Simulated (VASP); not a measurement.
# ZnNi (Pm-3m) in VASP: a series of runs, part 2 of 3

VASP 6.6.1.

### 3 Single point, r2SCAN, collinear spin, twin_end start

Input file POSCAR:

```
ZnNi
1.0
    2.9083000000      0.0000000000      0.0000000000
    0.0000000000      2.9083000000      0.0000000000
    0.0000000000      0.0000000000      2.9083000000
Zn Ni
1 1
Direct
    0.5000000000      0.5000000000      0.5000000000
    0.0000000000      0.0000000000      0.0000000000
```

Input file INCAR.step1:

```
PREC = Accurate
ENCUT = 520
ISMEAR = -1
SIGMA = 0.1
LREAL = False
LASPH = True
NELM = 150
ISPIN = 2
MAGMOM = 0 0.46
NUPDOWN = 0.4
LMAXMIX = 4
NBANDS = 22
GGA = PE
ALGO = Normal
EDIFF = 1E-4
LWAVE = True
LCHARG = False
```

Input file INCAR.step2:

```
PREC = Accurate
ENCUT = 520
EDIFF = 1E-6
ISMEAR = -1
SIGMA = 0.1
LREAL = False
LASPH = True
NELM = 150
ALGO = Normal
ISIF = 2
LWAVE = False
LCHARG = False
ISPIN = 2
MAGMOM = 0 0.46
LORBIT = 11
NUPDOWN = 0.4
LMAXMIX = 4
METAGGA = R2SCAN
LMIXTAU = True
NBANDS = 22
ISTART = 1
```

Input file KPOINTS:

```
Automatic mesh
0
Gamma
  11 11 11
```

Potentials or basis: VASP PAW PBE potentials, release 64 (Zn, Ni).

Command:

```sh
cat potpaw_PBE.64/Zn/POTCAR potpaw_PBE.64/Ni/POTCAR > POTCAR
cp INCAR.step1 INCAR
mpirun -np 1 vasp_std > vasp.out
cp INCAR.step2 INCAR
mpirun -np 1 vasp_std > vasp.out
```

Run time: 2 min. Hardware: 1 thread of Intel Xeon Platinum 8259CL at 2.50GHz (Skylake/Cascade Lake), shared host; peak memory 0.19 GiB.

Results (log left out):

| Item | Value |
| --- | --- |
| Free energy | -21.2975 eV |
| Pressure | -7.7 GPa |
| Net moment | 0.40 μB per cell |
| Site moments | Zn +0.00; Ni +0.41 μB |
| Valence electrons inside the program's atomic spheres | Zn 10.89; Ni 9.27 |

Caveat: the PAW data sets were made with another functional, which shifts forces and pressure a little; the total moment is fixed, so each spin has its own Fermi level.

### 4 Single point, r2SCAN, collinear spin, twin_end start

POSCAR is that of step 3.

Input file INCAR.step1:

```
ALGO     = Normal         # electronic algorithm
EDIFF    = 1E-4           # SCF threshold, eV
ENCUT    = 520            # plane-wave cutoff, eV
GGA      = PE             # functional
ISMEAR   = -1             # smearing method
ISPIN    = 2              # spin polarisation
LASPH    = True           # aspherical terms in the spheres
LCHARG   = False          # write CHGCAR
LMAXMIX  = 4              # l up to which the mixer works
LREAL    = False          # projectors in reciprocal space
LWAVE    = True           # write WAVECAR
MAGMOM   = 0.02 0.74      # initial moments
NBANDS   = 22             # bands
NELM     = 150            # most SCF steps
NUPDOWN  = 0.7            # fixed moment
PREC     = Accurate       # precision mode
SIGMA    = 0.1            # smearing width, eV
```

Input file INCAR.step2:

```
ALGO     = Normal         # electronic algorithm
EDIFF    = 1E-6           # SCF threshold, eV
ENCUT    = 520            # plane-wave cutoff, eV
ISIF     = 2              # what is computed and relaxed
ISMEAR   = -1             # smearing method
ISPIN    = 2              # spin polarisation
ISTART   = 1            
LASPH    = True           # aspherical terms in the spheres
LCHARG   = False          # write CHGCAR
LMAXMIX  = 4              # l up to which the mixer works
LMIXTAU  = True         
LORBIT   = 11             # projections on sites
LREAL    = False          # projectors in reciprocal space
LWAVE    = False          # write WAVECAR
MAGMOM   = 0.02 0.74      # initial moments
METAGGA  = R2SCAN         # meta-GGA
NBANDS   = 22             # bands
NELM     = 150            # most SCF steps
NUPDOWN  = 0.7            # fixed moment
PREC     = Accurate       # precision mode
SIGMA    = 0.1            # smearing width, eV
```

Input file KPOINTS:

```
k-points
0
Gamma
  11 11 11
```

Potentials or basis: VASP PAW PBE potentials, release 64 (Zn, Ni).

Command:

```sh
cat potpaw_PBE.64/Zn/POTCAR potpaw_PBE.64/Ni/POTCAR > POTCAR
cp INCAR.step1 INCAR
mpirun -np 1 vasp_std > vasp.out
cp INCAR.step2 INCAR
mpirun -np 1 vasp_std > vasp.out
```

OUTCAR:

```text
EDIFF = 1E-6
   ENCUT = 520
   ISIF = 2
   ISMEAR = -1
   ISPIN = 2
   ISTART = 1
   LASPH = True
   LORBIT = 11
   LREAL = False
   METAGGA = R2SCAN
   NELM = 150
   NUPDOWN = 0.7
   PREC = Accurate

 ion  position               nearest neighbor table
   1  0.500  0.500  0.500-   2 2.52   2 2.52   2 2.52   2 2.52   2 2.52   2 2.52   2 2.52   2 2.52

   2  0.000  0.000  0.000-   1 2.52   1 2.52   1 2.52   1 2.52   1 2.52   1 2.52   1 2.52   1 2.52

  LATTYP: Found a simple cubic cell.
 ALAT       =     2.9083000000

  Lattice vectors:

 A1 = (   2.9083000000,   0.0000000000,   0.0000000000)
 A2 = (   0.0000000000,   2.9083000000,   0.0000000000)
 A3 = (   0.0000000000,   0.0000000000,   2.9083000000)

Analysis of symmetry for initial positions (statically):
=====================================================================
 Subroutine PRICEL returns:
 Original cell was already a primitive cell.

 Routine SETGRP: Setting up the symmetry group for a
 simple cubic supercell.

 Subroutine GETGRP returns: Found 48 space group operations
 (whereof 48 operations were pure point group operations)
 out of a pool of 48 trial point group operations.

The static configuration has the point symmetry O_h .

Analysis of symmetry for dynamics (positions and initial velocities):
=====================================================================
 Subroutine PRICEL returns:
 Original cell was already a primitive cell.

 Routine SETGRP: Setting up the symmetry group for a
 simple cubic supercell.

 Subroutine GETGRP returns: Found 48 space group operations
 (whereof 48 operations were pure point group operations)
 out of a pool of 48 trial point group operations.

The dynamic configuration has the point symmetry O_h .

Analysis of structural, dynamic, and magnetic symmetry:
=====================================================================
 Subroutine PRICEL returns:
 Original cell was already a primitive cell.

 Routine SETGRP: Setting up the symmetry group for a
 simple cubic supercell.
[... 148 lines left out ...]
  ext. energy  EPLUGINS =         0.00000000
  ---------------------------------------------------
  free energy    TOTEN  =       -21.20244099 eV

  energy without entropy =      -21.16951889  energy(sigma->0) =      -21.18597994

 E-fermi :   5.2905     XC(G=0): -13.7674

 val. band max:        6.1069687291   @ k =   0.3636   0.1818   0.0909
 cond. band min:       5.3016950276   @ k =   0.4545   0.3636   0.2727
 fundamental gap:     -0.8052737015
 Fermi energy:         6.1604465831

 spin component 1

 k-point     1 :       0.0000    0.0000    0.0000
  band No.  band energies     occupation
      1      -4.6261      1.00000
      2      -2.0448      1.00000
      3      -2.0448      1.00000
      4      -1.2454      1.00000
      5      -1.2454      1.00000
      6      -1.2454      1.00000
[... 589 lines left out ...]
     21      28.4804      0.00000
     22      30.9858      0.00000

 [... further k-points ...]

 spin component 2

 k-point     1 :       0.0000    0.0000    0.0000
  band No.  band energies     occupation
      1      -4.5696      1.00000
      2      -2.0073      1.00000
      3      -2.0073      1.00000
      4      -1.2242      1.00000
      5      -1.2242      1.00000
      6      -1.2242      1.00000
[... 589 lines left out ...]
     21      28.6223      0.00000
     22      31.1593      0.00000

 [... further k-points ...]

------------------------ aborting loop because EDIFF is reached ----------------------------------------

  FORCE on cell =-STRESS in cart. coord.  units (eV):
  Direction    XX          YY          ZZ          XY          YZ          ZX
  --------------------------------------------------------------------------------------
  -------------------------------------------------------------------------------------
  Total       -0.9427619     -0.9427619     -0.9427619      0.0000000      0.0000000     -0.0000000
  in kB      -61.4037663    -61.4037663    -61.4037663      0.0000000      0.0000000     -0.0000000
  external PRESSURE =     -61.4037663 kB  Pullay stress =       0.0000000 kB

 VOLUME and BASIS-vectors are now :
 -----------------------------------------------------------------------------
  energy-cutoff  :      520.00
  volume of cell :       24.60
      direct lattice vectors                 reciprocal lattice vectors
     2.908300000  0.000000000  0.000000000     0.343843482  0.000000000  0.000000000
     0.000000000  2.908300000  0.000000000     0.000000000  0.343843482  0.000000000
     0.000000000  0.000000000  2.908300000     0.000000000  0.000000000  0.343843482

 POSITION                                       TOTAL-FORCE (eV/Angst)
 -----------------------------------------------------------------------------------
      1.45415      1.45415      1.45415         0.000000      0.000000      0.000000
      0.00000      0.00000      0.00000         0.000000      0.000000      0.000000
 -----------------------------------------------------------------------------------
    total drift:                                0.000000      0.000000     -0.000000

  FREE ENERGIE OF THE ION-ELECTRON SYSTEM (eV)
  ---------------------------------------------------
  free  energy   TOTEN  =       -21.2024409904 eV

  energy  without entropy=      -21.1695188855  energy(sigma->0) =      -21.18597994

 total charge

# of ion       s       p       d       tot
------------------------------------------
    1        0.590   0.552   9.756  10.898
    2        0.437   0.438   8.382   9.257
--------------------------------------------------
tot          1.028   0.989  18.138  20.155

 magnetization (x)

# of ion       s       p       d       tot
------------------------------------------
    1        0.003   0.017   0.001   0.021
    2        0.023   0.018   0.622   0.664
--------------------------------------------------
tot          0.027   0.035   0.623   0.685
```

OUTCAR.step1:

```text
EDIFF = 1E-4
   ENCUT = 520
   GGA = PE
   ISMEAR = -1
   ISPIN = 2
[... 1445 lines left out ...]
      1.45415      1.45415      1.45415         0.000000      0.000000      0.000000
      0.00000      0.00000      0.00000         0.000000      0.000000      0.000000
 -----------------------------------------------------------------------------------
    total drift:                                0.000000      0.000000     -0.000000

  FREE ENERGIE OF THE ION-ELECTRON SYSTEM (eV)
  ---------------------------------------------------
  free  energy   TOTEN  =        -6.9136593035 eV

  energy  without entropy=       -6.8723781860  energy(sigma->0) =       -6.89301874
```

OSZICAR.step1:

```text
N       E                     dE             d eps       ncg     rms          rms(c)
DAV:   1     0.111177528667E+03    0.11118E+03   -0.97658E+03  5424   0.147E+03
DAV:   2    -0.712850556456E+00   -0.11189E+03   -0.10476E+03  5030   0.266E+02
DAV:   3    -0.775215904232E+01   -0.70393E+01   -0.69246E+01  5690   0.694E+01
DAV:   4    -0.782683528105E+01   -0.74676E-01   -0.74642E-01  5516   0.682E+00
DAV:   5    -0.782848374377E+01   -0.16485E-02   -0.16484E-02  5730   0.991E-01    0.993E+00
DAV:   6    -0.827076164277E+01   -0.44228E+00   -0.95263E+00  5804   0.476E+01    0.113E+01
DAV:   7    -0.693870590088E+01    0.13321E+01   -0.42664E+00  5788   0.494E+01    0.338E+00
DAV:   8    -0.692209159883E+01    0.16614E-01   -0.86173E-02  6280   0.400E+00    0.151E+00
DAV:   9    -0.691409775195E+01    0.79938E-02   -0.78948E-03  6644   0.107E+00    0.513E-01
DAV:  10    -0.691367219291E+01    0.42556E-03   -0.43765E-04  5526   0.253E-01    0.835E-02
DAV:  11    -0.691365930348E+01    0.12889E-04   -0.73201E-05  3728   0.106E-01
   1 F= -.69136593E+01 E0= -.68930187E+01  d E =-.412811E-01  mag=     0.7000
```

Run time: 2 min. Hardware: 1 thread of Intel Xeon Platinum 8259CL at 2.50GHz (Skylake/Cascade Lake), shared host; peak memory 0.19 GiB.

What came out:

```yaml
Free_energy: -21.2024 eV
Pressure: -6.1 GPa
Net_moment: 0.70 μB per cell
Site_moments: Zn +0.02; Ni +0.66 μB
Valence_electrons_inside_the_program's_atomic_spheres: Zn 10.90; Ni 9.26
```

Caveat: the PAW data sets were made with another functional, which shifts forces and pressure a little; the total moment is fixed, so each spin has its own Fermi level.

[end of part 2 of 3]
